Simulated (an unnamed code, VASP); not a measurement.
## TiS2: VASP beside the unnamed code

One calculation is typed for both programs; each brings its own data sets and cutoff. How far apart do they land?

Method: plane waves, with VASP 6.6.1 beside it; single point at PBEsol, in the unnamed code.

The database entry behind the starting cell is an old determination (1949), so it need not match the best structure at ambient conditions.

### Step 1. Set-up

The structure is trigonal, space group P-3m1 (No. 164). The conventional cell has a = 3.412 Å, b = 3.412 Å, c = 5.695 Å, α = 90.00°, β = 90.00°, γ = 120.00°. Nearest to Ti lie 6 S at 2.43 Å. S has 3 Ti at 2.43 Å nearest. Farther neighbours and most contacts between anions are not listed.

Structure file:

```xyz
3
Lattice="3.4120 0.0000 0.0000 -1.7060 2.9549 0.0000 0.0000 0.0000 5.6950" Properties=species:S:1:pos:R:3 pbc="T T T"
Ti    0.0000    0.0000    0.0000
S     1.7060    0.9850    4.2713
S     0.0000    1.9699    1.4238
```

### Step 2. VASP: single point, PBEsol

With cell and atoms fixed, the geometry can't cause a difference; cores, projectors, grids and the points listed under the comparison can.

Lines of VASP's logs that name or quote its potential files are left out.

INCAR reads:

```
SYSTEM = TiS2
PREC = Accurate
ENCUT = 400
EDIFF = 1E-05
NELM = 100
ISMEAR = 0
SIGMA = 0.05
LREAL = .FALSE.
ALGO = Normal
GGA = PS
NBANDS = 18
LASPH = .TRUE.
LORBIT = 11
LWAVE = .FALSE.
LCHARG = .FALSE.
KPAR = 4
```

POSCAR reads:

```
TiS2
1.0
    3.4120000000      0.0000000000      0.0000000000
   -1.7060000000      2.9548786777      0.0000000000
    0.0000000000      0.0000000000      5.6950000000
Ti S
1 2
Direct
    0.0000000000      0.0000000000      0.0000000000
    0.6666666667      0.3333333333      0.7500000000
    0.3333333333      0.6666666667      0.2500000000
```

KPOINTS reads:

```
Automatic mesh
0
Gamma
9 9 4
0 0 0
```

PAW data sets: Ti_sv and S (PBE family, release 64).

The run is started by

```console
$ mpirun -np 4 vasp_std
```

Numbers of over 12 decimals in the logs are rounded to 6 here.

Output:

```text
[banner, memory and clock lines left out]
running    4 mpi-ranks, on    1 nodes
 distrk:  each k-point on    1 cores,    4 groups
 distr:  one band on    1 cores,    1 groups

 POSCAR found type information on POSCAR TiS
 POSCAR found :  2 types and       3 ions
|                                                                             |
|               ----> ADVICE to this user running VASP <----                  |
|                                                                             |
|     You enforced a specific xc type in the INCAR file but a different       |
|     [... a line on the potential file left out ...]
|     I HOPE YOU KNOW WHAT YOU ARE DOING!                                     |
|                                                                             |

 LDA part: xc-table for (Slater+PW92), standard interpolation
 POSCAR, INCAR and KPOINTS ok, starting setup
 FFT: planning ... GRIDC
 FFT: planning ... GRID_SOFT
 FFT: planning ... GRID
 WAVECAR not read
 entering main loop
       N       E                     dE             d eps       ncg     rms          rms(c)
DAV:   1     0.184642889605E+03    0.18464E+03   -0.10127E+04  1556   0.112E+03
DAV:   2    -0.690039645148E+01   -0.19154E+03   -0.18600E+03  1680   0.317E+02
DAV:   3    -0.242409227560E+02   -0.17341E+02   -0.17043E+02  2224   0.940E+01
DAV:   4    -0.248690239672E+02   -0.62810E+00   -0.62713E+00  1980   0.167E+01
DAV:   5    -0.248909298688E+02   -0.21906E-01   -0.21900E-01  2344   0.288E+00    0.145E+01
DAV:   6    -0.222192312434E+02    0.26717E+01   -0.30039E+01  1830   0.467E+01    0.105E+01
DAV:   7    -0.214111751782E+02    0.80806E+00   -0.16746E+01  1900   0.303E+01    0.575E+00
DAV:   8    -0.211638231924E+02    0.24735E+00   -0.28864E+00  1758   0.142E+01    0.260E+00
DAV:   9    -0.211052604164E+02    0.58563E-01   -0.38411E-01  1860   0.501E+00    0.647E-01
DAV:  10    -0.211055951224E+02   -0.33471E-03   -0.15636E-02  1854   0.101E+00    0.373E-01
DAV:  11    -0.211071099055E+02   -0.15148E-02   -0.51879E-03  2210   0.504E-01    0.357E-01
DAV:  12    -0.211054181471E+02    0.16918E-02   -0.60930E-03  2134   0.559E-01    0.913E-02
DAV:  13    -0.211054445017E+02   -0.26355E-04   -0.18050E-04  1740   0.878E-02    0.624E-02
DAV:  14    -0.211054021884E+02    0.42313E-04   -0.16611E-04  2028   0.879E-02    0.927E-03
DAV:  15    -0.211054018750E+02    0.31340E-06   -0.40792E-06   930   0.167E-02
   1 F= -.21105402E+02 E0= -.21104866E+02  d E =-.107263E-02
```

OUTCAR, selected parts (step 2):

```text
ion  position               nearest neighbor table
   1  0.000  0.000  0.000-   2 2.43   3 2.43   3 2.43   2 2.43   2 2.43   3 2.43
   2  0.667  0.333  0.750-   1 2.43   1 2.43   1 2.43
   3  0.333  0.667  0.250-   1 2.43   1 2.43   1 2.43

  LATTYP: Found a hexagonal cell.
 ALAT       =     3.4120000000
 C/A-ratio  =     1.6691090270

 Subroutine GETGRP returns: Found 12 space group operations
 (whereof 12 operations were pure point group operations)

The static configuration has the point symmetry D_3d.

 Found     43 irreducible k-points:

   k-points           NKPTS =     43   k-points in BZ     NKDIM =     43   number of bands    NBANDS=     18

   dimension x,y,z NGX =    24 NGY =   24 NGZ =   40
   dimension x,y,z NGXF=    48 NGYF=   48 NGZF=   80

   ENCUT  =  400.0 eV  29.40 Ry    5.42 a.u.   5.56  5.56  9.29*2*pi/ulx,y,z

   NELECT =      24.0000    total number of electrons

 k-points in reciprocal lattice and weights: Automatic mesh
   0.00000000  0.00000000  0.00000000       0.003
   0.11111111  0.00000000  0.00000000       0.019
   0.22222222  0.00000000  0.00000000       0.019
   0.33333333 -0.00000000  0.00000000       0.019
   0.44444444  0.00000000  0.00000000       0.019
   0.11111111  0.11111111  0.00000000       0.019
   0.22222222  0.11111111  0.00000000       0.037
   0.33333333  0.11111111  0.00000000       0.037
   0.44444444  0.11111111  0.00000000       0.019
[...]
0.33333333  0.22222222  0.50000000       0.037
   0.33333333  0.33333333  0.50000000       0.006

 average (electrostatic) potential at core
       1 -76.1232       2 -85.8085       3 -85.8085

 E-fermi :   5.3499

 k-point     1 :       0.0000    0.0000    0.0000
  band No.  band energies     occupation
    ...
      6      -6.6856      2.00000
      7      -0.0311      2.00000
      8       2.5930      2.00000
      9       2.5930      2.00000
     10       5.3457      1.09394
     11       5.4479      0.00554
     12       5.4479      0.00554
     13       5.8251      0.00000
     14       5.8251      0.00000
     15       6.2254      0.00000
    ...

 k-point     2 :       0.1111    0.0000    0.0000
  band No.  band energies     occupation
    ...
      8       2.3299      2.00000
      9       2.6440      2.00000
     10       4.3613      2.00000
     11       4.8511      2.00000
     12       5.3114      1.72371
     13       5.9636      0.00000
     14       6.3576      0.00000
     15       6.4888      0.00000
     16       8.5620      0.00000
     17       8.7648      0.00000
    ...

 k-point     3 :       0.2222    0.0000    0.0000
  band No.  band energies     occupation
    ...
      8       1.8169      2.00000
      9       2.7480      2.00000
     10       2.7924      2.00000
     11       4.2372      2.00000
     12       4.7806      2.00000
     13       5.8148      0.00000
     14       6.7438      0.00000
     15       6.8519      0.00000
     16       8.6471      0.00000
     17       8.8025      0.00000
    ...

  Total       -1.5006090     -1.5006090     -0.8840251     -0.0000000      0.0000000      0.0000000
  in kB      -41.8731598    -41.8731598    -24.6679334     -0.0000000      0.0000000      0.0000000
  external PRESSURE =     -36.1380843 kB  Pullay stress =       0.0000000 kB

  energy-cutoff  :      400.00
  volume of cell :       57.42
      direct lattice vectors                 reciprocal lattice vectors
     3.412000000  0.000000000  0.000000000     0.293083236  0.169211685  0.000000000
    -1.706000000  2.954878678  0.000000000     0.000000000  0.338423370  0.000000000
     0.000000000  0.000000000  5.695000000     0.000000000  0.000000000  0.175592625

 POSITION                                       TOTAL-FORCE (eV/Angst)
 -----------------------------------------------------------------------------------
      0.00000      0.00000      0.00000         0.000000      0.000000      0.000000
      1.70600      0.98496      4.27125         0.000000      0.000000      0.255600
     -0.00000      1.96992      1.42375        -0.000000      0.000000     -0.255600
 -----------------------------------------------------------------------------------
    total drift:                               -0.000000      0.000000      0.000000

  FREE ENERGIE OF THE ION-ELECTRON SYSTEM (eV)
  ---------------------------------------------------
  free  energy   TOTEN  =       -21.1054018750 eV

  energy  without entropy=      -21.1043292403  energy(sigma->0) =      -21.10486556

 total charge
# of ion       s       p       d       tot
------------------------------------------
    1        2.187   6.191   1.807  10.185
    2        1.350   2.343   0.000   3.693
    3        1.350   2.343   0.000   3.693
--------------------------------------------------
tot          4.887  10.877   1.807  17.571

[... 3 further parts left out ...]
```

The k-mesh is coarse for a metal.

The run ends at a pressure of -3.61 GPa, with forces up to 0.26 eV/Å.

### Step 3. The unnamed code: single point, PBEsol

The unnamed code runs on its default PAW (the set named soft_2) files.

The same cell, functional, mesh and smearing now go to the unnamed code, which takes its cutoff from its data sets.

input.yaml reads:

```yaml
crystal:
  lattice:
    - [3.412, 0.0, 0.0]
    - [-1.706, 2.9548786777, 0.0]
    - [0.0, 0.0, 5.695]
  atoms:
    - { symbol: Ti, position: [0.0, 0.0, 0.0] }
    - { symbol: S, position: [0.6666666667, 0.3333333333, 0.75] }
    - { symbol: S, position: [0.3333333333, 0.6666666667, 0.25] }
hamiltonian:
  xc: pbesol
  pseudopotentials: { kind: paw }
kpoints:
  mp_grid: { grid: [9, 9, 4] }
scf:
  occupations: { method: gaussian, width: 0.05 }
  n_extra_bands: 4
output:
  forces: true
  stress: true
  eigenvalues: true
  write_density: true
  write_potential: true
  elf: true
  volumetric_format: npy
```

The run is started by

```console
$ dft run input.yaml --threads 2 --pin off --max-ram 4608MiB --backend cpu --events-out ev --progress --plain --runs-dir out
```

Output:

```text
scf.n_extra_bands = 4 over 12 filled bands (N_el = 24.0): the run solves 16 bands
Engine: dft, x86_64-unknown-linux-gnu
Pseudopotentials: kind: paw
Pseudopotential: Ti, paw, valence charge 12, recommended cutoff 420 eV (normal), Ti.paw
Pseudopotential: S, paw, valence charge 6, recommended cutoff 420 eV (normal), S.paw
Functional definition: PBEsol
  exchange = pbesol_x
  correlation = pbesol_c
Crystal: 3 atoms, lattice volume = 57.417 Å³
Basis set: ecut = 420 eV, 1123 PW (Γ), exchange–correlation on 48×48×80 points (8 copies of the dense FFT grid, shifted against one another)
Bands: 16, of which v1, the nominal top of the filled ones, is band 12 counted from 1 (11 counted from 0)
Symmetry: 12 space group operations
Space group: P-3m1 (ITA 164), of the structure as read, at distance tolerance 3.9e-5 Å
k-points: 43 of 324
Non-local potential: Ti, projectors of the file, l = 0: 3, l = 1: 2, l = 2: 3, l = 3: 1
Non-local potential: S, projectors of the file, l = 0: 2, l = 1: 2, l = 2: 2
PAW form: soft (Blöchl's): semilocal exchange-correlation on the pseudo side does not see the compensation charge
PAW frozen core: Ti, regenerated for the run's functional, and the local potential with it (the file was generated under x = pbe(κ = 0.804, μ = 0.219515), c = pbe(β = 0.066725))
PAW frozen core: S, regenerated for the run's functional, and the local potential with it (the file was generated under x = pbe(κ = 0.804, μ = 0.219515), c = pbe(β = 0.066725))
PAW one-centre angular grid: Ti, 590 points (default); XC on 64 Gauss nodes
PAW one-centre angular grid: S, 110 points (default); XC on 64 Gauss nodes
Initial density: superposition of atomic densities (neutral atoms: chi_scale 0, normalization atom), corrected by the library's trained network
Initial wavefunctions: pseudopotential atomic-orbital guess
Functional: x = pbesol(κ = 0.804, μ = 0.123457), c = pbesol(β = 0.046)
SCF iter   1: F=—  HF=-4247.721694 eV  |F-HF|=—  |Δ(HF+E_count)|=         —  Δρ=4.64e-3  dr2=1.40e-2  ethr=1.77e-3  ⟨swp⟩=5.0  Hψ=3687  notcnv=0
preconditioner: auto → Kerker (q_TF=auto, 2.359 Å⁻¹)  [metal: Δε(μ)=0.014 eV  Ē_g=6.975 eV  σ=0.050 eV  W_gap=0.15  n_scr=10 (ndim 8)  ℏωp=19.6 eV  f_vac=0.009  D(μ)=0.84/eV (n_scr^D=2)]
SCF iter   2: F=—  HF=-4247.718631 eV  |F-HF|=—  |Δ(HF+E_count)|=   3.06e-3  Δρ=2.56e-3  dr2=4.96e-3  ethr=5.84e-5  ⟨swp⟩=2.0  Hψ=1203  notcnv=0
SCF iter   3: F=—  HF=-4247.717665 eV  |F-HF|=—  |Δ(HF+E_count)|=   9.67e-4  Δρ=4.75e-4  dr2=1.77e-4  ethr=2.06e-5  ⟨swp⟩=2.0  Hψ=1006  notcnv=0
SCF iter   4: F=—  HF=-4247.717694 eV  |F-HF|=—  |Δ(HF+E_count)|=   2.96e-5  Δρ=1.53e-4  dr2=2.49e-5  ethr=7.36e-7  ⟨swp⟩=2.5  Hψ=1030  notcnv=0
SCF iter   5: F=—  HF=-4247.717700 eV  |F-HF|=—  |Δ(HF+E_count)|=   5.88e-6  Δρ=4.31e-5  dr2=3.91e-6  ethr=1.04e-7  ⟨swp⟩=2.0  Hψ=946  notcnv=0
SCF iter   6: F=—  HF=-4247.717700 eV  |F-HF|=—  |Δ(HF+E_count)|=   4.04e-7  Δρ=1.28e-5  dr2=2.56e-7  ethr=1.63e-8  ⟨swp⟩=2.2  Hψ=907  notcnv=0
SCF iter   7: F=-4247.717700 eV  HF=-4247.717700 eV  |F-HF|=5.05e-10  |Δ(HF+E_count)|=   1.68e-8  Δρ=3.79e-6  dr2=1.22e-8  ethr=4.17e-10  ⟨swp⟩=8.2  Hψ=4010  notcnv=0
SCF 1 converged in 7 iterations: F = -4247.717700 eV  dr2 = 1.22e-8
  greatest PAW one-centre occupation: 0.999 electrons in one spin orbital (limit 2), on the Ti atom at site 0 (counted from 0), in its partial waves of l = 0
SCF converged after 7 iterations
Free energy (F): -4247.717700 eV
Harris-Foulkes:  -4247.717700 eV  (|F-HF|=5.05e-10)
Internal energy: -4247.716603 eV  (E = F + TS)
E sigma→0 (E₀):  -4247.717152 eV
Entropy (-TS):   -0.001097 eV (-0.366 meV/atom)
Fermi energy:    7.715823 eV
--- Per-component energies (eV) ---
  E_band       = -215.419004
  E_kinetic    = 483.715655
  E_local      = -1567.939218  (includes V_loc(G=0)·N_el)
  E_nonlocal   = 64.325120
  E_hartree    = 639.598445
  E_xc         = -289.195447
  E_vxc        = -296.570344  (∫ρ·V_xc dr)
  E_paw        = -2189.383100  (= ΣΔE_a)
  E_vpaw       = -178.144881  (= ΣTr[D̂ρ^β])
  E_aug_tail   = 0.000126  (compensation charges beyond the density's cutoff)
  E_ewald      = -1389.101467
  E_core_change = 0.263283  (= ΣΔE_core)
  E_smearing   = -0.001097  (= −TS)
  E_closure    = -0.000000  (closes the sum)
  Σ components = -4247.717700   (vs F -4247.717700, Δ=0.00e0)
--- Forces (eV/Å), atoms counted from 1 ---
  atom   1  Ti    -0.00000000     0.00000000     0.00000000
  atom   2  S      0.00000000    -0.00000000     0.27594246
  atom   3  S     -0.00000000     0.00000000    -0.27594246
  max |Σ_I F_I| component: 9.25e-18 eV/Å
--- Stress (GPa, compression-positive) ---
       -4.099912      -0.000000       0.000000
        0.000000      -4.099912      -0.000000
        0.000000      -0.000000      -2.496867
  P = ⅓ Tr σ = -3.5656 GPa (-35.656 kbar)
--- Band table (eV; the first three rows and the last of 43) ---
  k-point 0: bands = [... 8 lower, 4.9536, 7.7113, 7.8095, 7.8095, 8.1928, 8.1928, 8.5953, 11.1844]
  k-point 1: bands = [... 8 lower, 4.9758, 6.5252, 7.7177, 7.7177, 8.1841, 8.1841, 9.0357, 11.3372]
  k-point 2: bands = [... 8 lower, 4.9988, 5.2407, 7.6309, 7.6309, 8.1739, 8.1739, 9.2003, 11.4915]
  k-point 42: bands = [... 8 lower, 3.8715, 4.6634, 5.5342, 5.5342, 8.8691, 9.1684, 9.1684, 11.3786]
```

Elapsed: 1.3 s, on 2 threads of Intel Xeon 6975P-C (Granite Rapids), shared host; peak memory 0.37 GiB.

The column dr2 measures how far the density is from self-consistency, as an energy; F and HF (Harris–Foulkes) agree once it is small.

The run ends at a pressure of -3.57 GPa, with forces up to 0.28 eV/Å.

### Step 4. Differences

Known differences besides the PAW data sets themselves: the cutoff is 420 eV in the unnamed code and 400 eV in VASP; the unnamed code makes its cores anew for this functional, VASP keeps those of its PBE data sets. Total energies have different zeros and are not compared.

Both answers:

```csv
quantity,unnamed code,VASP,difference
pressure (GPa),-3.57,-3.61,+0.05
```

Forces (eV/Å; atoms numbered as in POSCAR):

```csv
atom,"unnamed code x, y, z","VASP x, y, z"
Ti1,"0.000, 0.000, 0.000","0.000, 0.000, 0.000"
S2,"0.000, 0.000, 0.276","0.000, 0.000, 0.256"
S3,"0.000, 0.000, -0.276","0.000, 0.000, -0.256"
```

The forces differ by 9.6 meV/Å r.m.s., which is 8.0 % of the r.m.s. force of 0.12 eV/Å (both taken over all components).

### Step 5. Results

```json
{"r.m.s. force difference (single point, PBEsol)": "9.6 meV/Å"}
```

**Reading.** The r.m.s. force difference is 9.6 meV/Å (single point, PBEsol), within the 12 meV/Å picked in this series as the mark of a large difference. Differences of this kind measure data sets and numerical settings, not the functional's error against experiment.

[Lines on the potential files, build, host, timing and source positions are cut from VASP's logs without a mark.]

[Logs are printed without paths, hosts, clocks, repeated set-up lines and the standing remarks that a program may print on its own settings, such as how far it seeks lower states.]

[Hosts, paths, dates, database ids (printed as entryN), source tags and the programs' standing remarks are cut or masked in the printed files.]
